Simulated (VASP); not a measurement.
# Li2In (Cmcm) in VASP: a series of runs

The runs below take Li2In through single point, with PBEsol.

Program: VASP 6.6.1. These are calculated values, not measurements. Logs are shortened: lines on timing, memory, paths and dates and some standing lists are left out, and cuts for length are marked.

**1. The cell of the first run**

It takes space group Cmcm (No. 63, orthorhombic). Conventional cell: a = 4.755 Å, b = 10.192 Å, c = 4.741 Å, α = 90.00°, β = 90.00°, γ = 90.00°. Li (site symmetry m2m) has 9 Li at 2.84 to 3.53 Å and 5 In at 2.85 to 3.36 Å within 3.7 Å. Li (site symmetry m2m) has 7 Li at 2.84 to 3.53 Å and 7 In at 2.98 to 3.36 Å within 3.7 Å. In (site symmetry m2m) has 12 Li at 2.85 to 3.36 Å and 2 In at 2.96 Å within 3.8 Å.

**2. Single point, PBEsol**

Input file INCAR:

```
SYSTEM = Li2In
PREC = Accurate
ENCUT = 520
EDIFF = 1E-7
ISMEAR = 1
SIGMA = 0.1
LREAL = .False.
LASPH = .True.
NELM = 80
ALGO = Normal
ISIF = 2
LWAVE = .False.
LCHARG = .True.
GGA = PS
LELF = .True.
LVHAR = .True.
NBANDS = 28
```

Input file KPOINTS:

```
Automatic mesh
0
Gamma
  6 6 5
  0 0 0
```

Input file POSCAR:

```
Li2In
1.0
    2.3775203834     -5.0960296957      0.0000000000
    2.3775203834      5.0960296957      0.0000000000
    0.0000000000      0.0000000000      4.7410895618
Li In
4 2
Direct
    0.2426500000      0.7573500000      0.7500000000
    0.7573500000      0.2426500000      0.2500000000
    0.5894500000      0.4105500000      0.7500000000
    0.4105500000      0.5894500000      0.2500000000
    0.9126900000      0.0873100000      0.7500000000
    0.0873100000      0.9126900000      0.2500000000
```

Potentials or basis: VASP PAW PBE potentials, release 64 (Li_sv, In_d).

Started as:

```console
$ cat potpaw_PBE.64/Li_sv/POTCAR potpaw_PBE.64/In_d/POTCAR > POTCAR
$ mpirun -np 1 vasp_std > vasp.out
```

OUTCAR:

```text
SYSTEM = Li2In
   PREC = Accurate
   ENCUT = 520
   EDIFF = 1E-7
   ISMEAR = 1
   LREAL = .False.
   LASPH = .True.
   NELM = 80
   ISIF = 2
   GGA = PS

 ion  position               nearest neighbor table
   1  0.243  0.757  0.750-   6 2.85   6 2.85   5 2.94   5 2.94
   2  0.757  0.243  0.250-   5 2.85   5 2.85   6 2.94   6 2.94
   3  0.589  0.411  0.750-   5 2.98   5 2.98   5 3.29
   4  0.411  0.589  0.250-   6 2.98   6 2.98   6 3.29
   5  0.913  0.087  0.750-   2 2.85   2 2.85   1 2.94   1 2.94   6 2.96   6 2.96   3 2.98   3 2.98
                             3 3.29
   6  0.087  0.913  0.250-   1 2.85   1 2.85   2 2.94   2 2.94   5 2.96   5 2.96   4 2.98   4 2.98
                             4 3.29

  LATTYP: Found a base centered orthorhombic cell.
 ALAT       =     4.7550407668
 B/A-ratio  =     2.1434220843
 C/A-ratio  =     0.9970660178

  Lattice vectors:

 A1 = (   2.3775203834,  -5.0960296957,   0.0000000000)
 A2 = (   2.3775203834,   5.0960296957,   0.0000000000)
 A3 = (   0.0000000000,   0.0000000000,   4.7410895618)

Analysis of symmetry for initial positions (statically):
=====================================================================
 Subroutine PRICEL returns:
 Original cell was already a primitive cell.

 Routine SETGRP: Setting up the symmetry group for a
 base centered orthorhombic supercell.

 Subroutine GETGRP returns: Found  8 space group operations
 (whereof  4 operations were pure point group operations)
 out of a pool of  8 trial point group operations.

The static configuration has the point symmetry C_2h.
 The point group associated with its full space group is D_2h.

Analysis of symmetry for dynamics (positions and initial velocities):
=====================================================================
 Subroutine PRICEL returns:
 Original cell was already a primitive cell.

 Routine SETGRP: Setting up the symmetry group for a
 base centered orthorhombic supercell.

 Subroutine GETGRP returns: Found  8 space group operations
 (whereof  4 operations were pure point group operations)
 out of a pool of  8 trial point group operations.

The dynamic configuration has the point symmetry C_2h.
 The point group associated with its full space group is D_2h.

 Subroutine INISYM returns: Found  8 space group operations
 (whereof  4 operations are pure point group operations),
 and found     1 'primitive' translations
[... 103 lines left out ...]
   EDIFF  = 0.1E-06   stopping-criterion for ELM
   LREAL  =      F    real-space projection
   EDIFFG = 0.1E-05   stopping-criterion for IOM
   NSW    =      0    number of steps for IOM
   IBRION =     -1    ionic relax: 0-MD 1-quasi-New 2-CG
   NFREE  =      0    steps in history (QN), initial steepest desc. (CG)
   ISIF   =      2    stress and relaxation
   ISYM   =      2    0-nonsym 1-usesym 2-fastsym
   POTIM  = 0.5000    time-step for ionic-motion
   TEBEG  =    0.0;   TEEND  =   0.0 temperature during run
   PSTRESS=    0.0 pullay stress
   NELECT =      38.0000    total number of electrons
   NUPDOWN=      -1.0000    fix difference up-down
   EMIN   =  10.00;   EMAX   =-10.00  energy-range for DOS
   EFERMI =   0.00;   METHOD = LEGACY
   ISMEAR =     1;   SIGMA  =   0.10  broadening in eV -4-tet -1-fermi 0-gaus
   EFERMI_NEDOS =   21; number of points for ismear=-14 and -15
   IALGO  =     38    algorithm
   IMIX   =      4    mixing-type and parameters
     AMIX     =   0.40;   BMIX     =  1.00
     AMIX_MAG =   1.60;   BMIX_MAG =  1.00
  volume/ion in A,a.u.               =      19.15       129.21
  Fermi-wavevector in a.u.,A,eV,Ry     =   1.132178  2.139506 17.440305  1.281826
  Thomas-Fermi vector in A             =   2.268878
   LORBIT       =      0    0 simple, 1 ext, 2 COOP (PROOUT), +10 PAW based schemes
   GGA     = PS    functional components
   LHFCALC =     F    Hartree Fock is set to
   AEXX    =    0.0000 exact exchange contribution
   IVDW    =     0    specifies the selected vdW correction
   LEPSILON=     F    determine dielectric tensor
   LRPA    =     F    only Hartree local field effects (RPA)
 non-spin polarized calculation
 Methfessel and Paxton  Order N= 1 SIGMA  =   0.10
  energy-cutoff  :      520.00
  volume of cell :      114.89
 maximum number of plane-waves:      3127
 NGX is ok and might be reduce to    42
   NGX = 21   NGY = 21   NGZ = 17

 number of electron      37.9999990 magnetization

 Free energy of the ion-electron system (eV)
  ---------------------------------------------------
  ext. energy  EPLUGINS =         0.00000000
  ---------------------------------------------------
  free energy    TOTEN  =       -15.69428153 eV

  energy without entropy =      -15.69376843  energy(sigma->0) =      -15.69411050

 E-fermi :   3.9563     XC(G=0):  -8.8842

 val. band max:        3.9412450002   @ k =   0.5000   0.5000   0.4000
 cond. band min:       3.9849970081   @ k =   0.3333   0.1667   0.0000
 fundamental gap:      0.0437520078
 Fermi energy:         3.9562905241

 k-point     1 :       0.0000    0.0000    0.0000
  band No.  band energies     occupation
      1     -41.8644      2.00000
      2     -41.8553      2.00000
      3     -41.6322      2.00000
      4     -41.6283      2.00000
      5     -10.4563      2.00000
      6     -10.3297      2.00000
[... 733 lines left out ...]
     27       9.9402      0.00000
     28      11.0159      0.00000

 [... further k-points ...]

------------------------ aborting loop because EDIFF is reached ----------------------------------------

  FORCE on cell =-STRESS in cart. coord.  units (eV):
  Direction    XX          YY          ZZ          XY          YZ          ZX
  --------------------------------------------------------------------------------------
  -------------------------------------------------------------------------------------
  Total       -1.2455237     -1.1073540     -1.4652321      0.0000000      0.0000000      0.0000000
  in kB      -17.3699360    -15.4430375    -20.4339650      0.0000000      0.0000000      0.0000000
  external PRESSURE =     -17.7489795 kB  Pullay stress =       0.0000000 kB

 VOLUME and BASIS-vectors are now :
 -----------------------------------------------------------------------------
  energy-cutoff  :      520.00
  volume of cell :      114.89
      direct lattice vectors                 reciprocal lattice vectors
     2.377520383 -5.096029696  0.000000000     0.210303139 -0.098115598  0.000000000
     2.377520383  5.096029696  0.000000000     0.210303139  0.098115598  0.000000000
     0.000000000  0.000000000  4.741089562     0.000000000  0.000000000  0.210921980

 POSITION                                       TOTAL-FORCE (eV/Angst)
 -----------------------------------------------------------------------------------
      2.37752      2.62293      3.55582         0.000000     -0.007335      0.000000
      2.37752     -2.62293      1.18527         0.000000      0.007335      0.000000
      2.37752     -0.91168      3.55582         0.000000      0.026519      0.000000
      2.37752      0.91168      1.18527         0.000000     -0.026519      0.000000
      2.37752     -4.20616      3.55582         0.000000      0.021519     -0.000000
      2.37752      4.20616      1.18527         0.000000     -0.021519      0.000000
 -----------------------------------------------------------------------------------
    total drift:                                0.000000      0.000000      0.000000

  FREE ENERGIE OF THE ION-ELECTRON SYSTEM (eV)
  ---------------------------------------------------
  free  energy   TOTEN  =       -15.6942815327 eV

  energy  without entropy=      -15.6937684296  energy(sigma->0) =      -15.69411050
```

stdout:

```text
POSCAR found type information on POSCAR LiIn
 POSCAR found :  2 types and       6 ions
 scaLAPACK will be used
 -----------------------------------------------------------------------------
|                                                                             |
|                                                                             |
|     You enforced a specific xc type in the INCAR file but a different       |
|     I HOPE YOU KNOW WHAT YOU ARE DOING!                                     |
|                                                                             |
 -----------------------------------------------------------------------------

 LDA part: xc-table for (Slater+PW92), standard interpolation
 POSCAR, INCAR and KPOINTS ok, starting setup
 FFT: planning ... GRIDC
 FFT: planning ... GRID_SOFT
 FFT: planning ... GRID
 WAVECAR not read
 entering main loop
```

Run time: 2.4 min. Hardware: 1 thread of Oxide Virtual Turin-like, shared host; peak memory 0.25 GiB.

Results:

```
Free energy            : -15.6943 eV
Largest force          : 0.027 eV/Å
Band gap on the k mesh : zero (band 19 reaches 5.08 eV, above the bottom of band 20 at 2.80 eV)
```

Forces on the atoms (eV/Å):
```
Li   0.000 -0.007  0.000
Li   0.000  0.007  0.000
Li   0.000  0.027  0.000
Li   0.000 -0.027  0.000
In   0.000  0.022  0.000
In   0.000 -0.022  0.000
```

Caveat: the cutoff is under 1.25 times the usual one of these potentials, so pressure, stress and relaxed cells hold a basis-set (Pulay) error; the PAW data sets were made with another functional, which shifts forces and pressure a little; spin-orbit coupling is left out, which moves the levels of the heavy elements.

**3. Single point, PBEsol**

This run uses another cell than the first one, of 19.70 Å³/atom, 1.029 times its volume.

Input file INCAR:

```
PREC     = Accurate       # precision mode
ENCUT    = 520            # plane-wave cutoff, eV
EDIFF    = 1E-6           # SCF threshold, eV
ISMEAR   = 1              # smearing method
SIGMA    = 0.1            # smearing width, eV
LREAL    = F              # projectors in reciprocal space
LASPH    = T              # aspherical terms in the spheres
NELM     = 60             # most SCF steps
ALGO     = Normal         # electronic algorithm
ISIF     = 2              # what is computed and relaxed
LWAVE    = F              # write WAVECAR
LCHARG   = T              # write CHGCAR
GGA      = PS             # functional
LELF     = T              # ELF
LVHAR    = T            
NBANDS   = 28             # bands
```

Input file KPOINTS:

```
Automatic mesh
0
Gamma
  6 6 5
```

Edit POSCAR of step 2 so:

```diff
@@ -2,5 +2,5 @@
 1.0
-    2.3775203834     -5.0960296957      0.0000000000
-    2.3775203834      5.0960296957      0.0000000000
-    0.0000000000      0.0000000000      4.7410895618
+    2.4001647975     -5.1445662330      0.0000000000
+    2.4001647975      5.1445662330      0.0000000000
+    0.0000000000      0.0000000000      4.7862455134
 Li In
```

Potentials or basis: VASP PAW PBE potentials, release 64 (Li_sv, In_d).

Started as:

```console
$ cat potpaw_PBE.64/Li_sv/POTCAR potpaw_PBE.64/In_d/POTCAR > POTCAR
$ mpirun -np 1 vasp_std > vasp.out
```

It took 2.8 min on 1 thread of Oxide Virtual Turin-like, shared host; peak memory 0.25 GiB.

Results (log left out):

| Property | Result |
| --- | --- |
| Free energy | -15.6532 eV |
| Largest force | 0.039 eV/Å |
| Band gap on the k mesh | zero (band 19 reaches 4.88 eV, above the bottom of band 20 at 2.65 eV) |

Forces on the atoms (eV/Å):
```
Li   0.000 -0.002  0.000
Li   0.000  0.002  0.000
Li   0.000  0.039  0.000
Li   0.000 -0.039  0.000
In   0.000 -0.012  0.000
In   0.000  0.012  0.000
```

Levels at points of the mesh, in eV from the Fermi level:
```csv
k point,band 17,band 18,band 19,band 20,band 21,band 22
"(0.00, 0.00, 0.00)",-1.26,-1.05,0.05,0.84,1.62,2.43
"(0.50, 0.00, 0.00)",-2.33,-1.33,0.05,1.50,1.78,1.92
"(0.50, 0.50, 0.00)",-1.15,-0.12,0.90,1.22,1.24,2.46
```

Caveat: the cutoff is under 1.25 times the usual one of these potentials, so pressure, stress and relaxed cells hold a basis-set (Pulay) error; the PAW data sets were made with another functional, which shifts forces and pressure a little; spin-orbit coupling is left out, which moves the levels of the heavy elements.
